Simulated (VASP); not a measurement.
# TaO2 (P4_2/mnm) in VASP: notebook, part 2 of 2

VASP 6.6.1.

### 3 Single point, PBEsol (volume 12.569 Å^3 an atom, c/a of the conventional cell 0.5103)

The input, INCAR:

```
  PREC = Accurate
  ENCUT = 520
  EDIFF = 1E-6
  ISMEAR = 0
  SIGMA = 0.15
  LREAL = F
  LASPH = T
  NELM = 60
  ALGO = Normal
  ISIF = 2
  LWAVE = F
  LCHARG = T
  GGA = PS
  LELF = T
  LVHAR = T
  NBANDS = 32
```

The input, KPOINTS:

```
Automatic mesh
0
Gamma
  10 10 16
```

The input, POSCAR:

```
TaO2
1.0
    5.2869938201      0.0000000000      0.0000000000
    0.0000000000      5.2869938201      0.0000000000
    0.0000000000      0.0000000000      2.6979529464
Ta O
2 4
Direct
    0.0000000000      0.0000000000      0.5000000000
    0.5000000000      0.5000000000      0.0000000000
    0.7134820449      0.2865179551      0.5000000000
    0.2865179551      0.7134820449      0.5000000000
    0.2134820449      0.2134820449      0.0000000000
    0.7865179551      0.7865179551      0.0000000000
```

Potentials or basis: VASP PAW PBE potentials, release 64 (Ta_pv, O).

Started as:

```console
cat potpaw_PBE.64/Ta_pv/POTCAR potpaw_PBE.64/O/POTCAR > POTCAR
mpirun -np 1 vasp_std > vasp.out
```

OUTCAR:

```text
PREC = Accurate
   ENCUT = 520
   EDIFF = 1E-6
   ISMEAR = 0
   LREAL = F
   LASPH = T
   NELM = 60
   ISIF = 2
   GGA = PS

 ion  position               nearest neighbor table
   1  0.000  0.000  0.500-   5 2.09   6 2.09   5 2.09   6 2.09   3 2.14   4 2.14
   2  0.500  0.500  0.000-   3 2.09   4 2.09   3 2.09   4 2.09   5 2.14   6 2.14
   3  0.713  0.287  0.500-   2 2.09   2 2.09   1 2.14
   4  0.287  0.713  0.500-   2 2.09   2 2.09   1 2.14
   5  0.213  0.213  0.000-   1 2.09   1 2.09   2 2.14
   6  0.787  0.787  0.000-   1 2.09   1 2.09   2 2.14

  LATTYP: Found a simple tetragonal cell.
 ALAT       =     5.2869938201
 C/A-ratio  =     0.5103000000

  Lattice vectors:

 A1 = (   5.2869938201,   0.0000000000,   0.0000000000)
 A2 = (   0.0000000000,   5.2869938201,   0.0000000000)
 A3 = (   0.0000000000,   0.0000000000,   2.6979529464)

Analysis of symmetry for initial positions (statically):
=====================================================================
 Subroutine PRICEL returns:
 Original cell was already a primitive cell.

 Routine SETGRP: Setting up the symmetry group for a
 simple tetragonal supercell.

 Subroutine GETGRP returns: Found 16 space group operations
 (whereof  8 operations were pure point group operations)
 out of a pool of 16 trial point group operations.

The static configuration has the point symmetry D_2h.
 The point group associated with its full space group is D_4h.

Analysis of symmetry for dynamics (positions and initial velocities):
=====================================================================
 Subroutine PRICEL returns:
 Original cell was already a primitive cell.

 Routine SETGRP: Setting up the symmetry group for a
 simple tetragonal supercell.

 Subroutine GETGRP returns: Found 16 space group operations
 (whereof  8 operations were pure point group operations)
 out of a pool of 16 trial point group operations.

The dynamic configuration has the point symmetry D_2h.
 The point group associated with its full space group is D_4h.
[... 130 lines left out ...]
  Thomas-Fermi vector in A             =   2.512517
   LORBIT       =      0    0 simple, 1 ext, 2 COOP (PROOUT), +10 PAW based schemes
   GGA     = PS    functional components
   LHFCALC =     F    Hartree Fock is set to
   AEXX    =    0.0000 exact exchange contribution
   IVDW    =     0    specifies the selected vdW correction
   LEPSILON=     F    determine dielectric tensor
   LRPA    =     F    only Hartree local field effects (RPA)
 non-spin polarized calculation
 Gauss-broadening in eV      SIGMA  =   0.15
  energy-cutoff  :      520.00
  volume of cell :       75.41
 maximum number of plane-waves:      2054
 NGX is ok and might be reduce to    40
   NGX = 19   NGY = 19   NGZ = 11

 number of electron      45.9999977 magnetization

 Free energy of the ion-electron system (eV)
  ---------------------------------------------------
  ext. energy  EPLUGINS =         0.00000000
  ---------------------------------------------------
  free energy    TOTEN  =       -60.81006091 eV

  energy without entropy =      -60.78388489  energy(sigma->0) =      -60.79697290

 E-fermi :   4.1832     XC(G=0): -11.2751

 val. band max:        4.1774692168   @ k =   0.4000   0.3000   0.4375
 cond. band min:       4.1872105433   @ k =   0.3000   0.0000   0.1875
 fundamental gap:      0.0097413265
 Fermi energy:         4.1832431353

 k-point     1 :       0.0000    0.0000    0.0000
  band No.  band energies     occupation
      1     -31.8912      2.00000
      2     -31.8912      2.00000
      3     -31.6643      2.00000
      4     -31.6643      2.00000
      5     -30.9922      2.00000
      6     -30.9803      2.00000
[... 829 lines left out ...]
     31      10.2475      0.00000
     32      10.2811      0.00000

 [... further k-points ...]

------------------------ aborting loop because EDIFF is reached ----------------------------------------

  FORCE on cell =-STRESS in cart. coord.  units (eV):
  Direction    XX          YY          ZZ          XY          YZ          ZX
  --------------------------------------------------------------------------------------
  -------------------------------------------------------------------------------------
  Total      -12.9412305    -12.9412305      4.7357229      0.0000000      0.0000000      0.0000000
  in kB     -274.9376270   -274.9376270    100.6108665      0.0000000      0.0000000      0.0000000
  external PRESSURE =    -149.7547958 kB  Pullay stress =       0.0000000 kB

 VOLUME and BASIS-vectors are now :
 -----------------------------------------------------------------------------
  energy-cutoff  :      520.00
  volume of cell :       75.41
      direct lattice vectors                 reciprocal lattice vectors
     5.286993820  0.000000000  0.000000000     0.189143402  0.000000000  0.000000000
     0.000000000  5.286993820  0.000000000     0.000000000  0.189143402  0.000000000
     0.000000000  0.000000000  2.697952946     0.000000000  0.000000000  0.370651386

 POSITION                                       TOTAL-FORCE (eV/Angst)
 -----------------------------------------------------------------------------------
      0.00000      0.00000      1.34898         0.000000      0.000000     -0.000000
      2.64350      2.64350      0.00000         0.000000      0.000000     -0.000000
      3.77218      1.51482      1.34898         0.033283     -0.033283      0.000000
      1.51482      3.77218      1.34898        -0.033283      0.033283     -0.000000
      1.12868      1.12868      0.00000         0.033283      0.033283     -0.000000
      4.15832      4.15832      0.00000        -0.033283     -0.033283      0.000000
 -----------------------------------------------------------------------------------
    total drift:                               -0.000000      0.000000     -0.000000

  FREE ENERGIE OF THE ION-ELECTRON SYSTEM (eV)
  ---------------------------------------------------
  free  energy   TOTEN  =       -60.8100609072 eV

  energy  without entropy=      -60.7838848907  energy(sigma->0) =      -60.79697290
```

It took 3.4 min on 1 thread of Intel Xeon Platinum 8488C (Sapphire Rapids), shared host; peak memory 0.44 GiB.

What came out:

```yaml
Free_energy: -60.8101 eV
Pressure: -15.0 GPa
Largest_force: 0.047 eV/Å
Band_gap_on_the_k_mesh: zero (band 23 reaches 5.06 eV, above the bottom of band 24 at 2.12 eV)
```

Forces on the atoms (eV/Å):
```
Ta   0.000  0.000  0.000
Ta   0.000  0.000  0.000
O    0.033 -0.033  0.000
O   -0.033  0.033  0.000
O    0.033  0.033  0.000
O   -0.033 -0.033  0.000
```

Caveat: the PAW data sets were made with another functional, which shifts forces and pressure a little; spin-orbit coupling is left out, which moves the levels of the heavy elements.
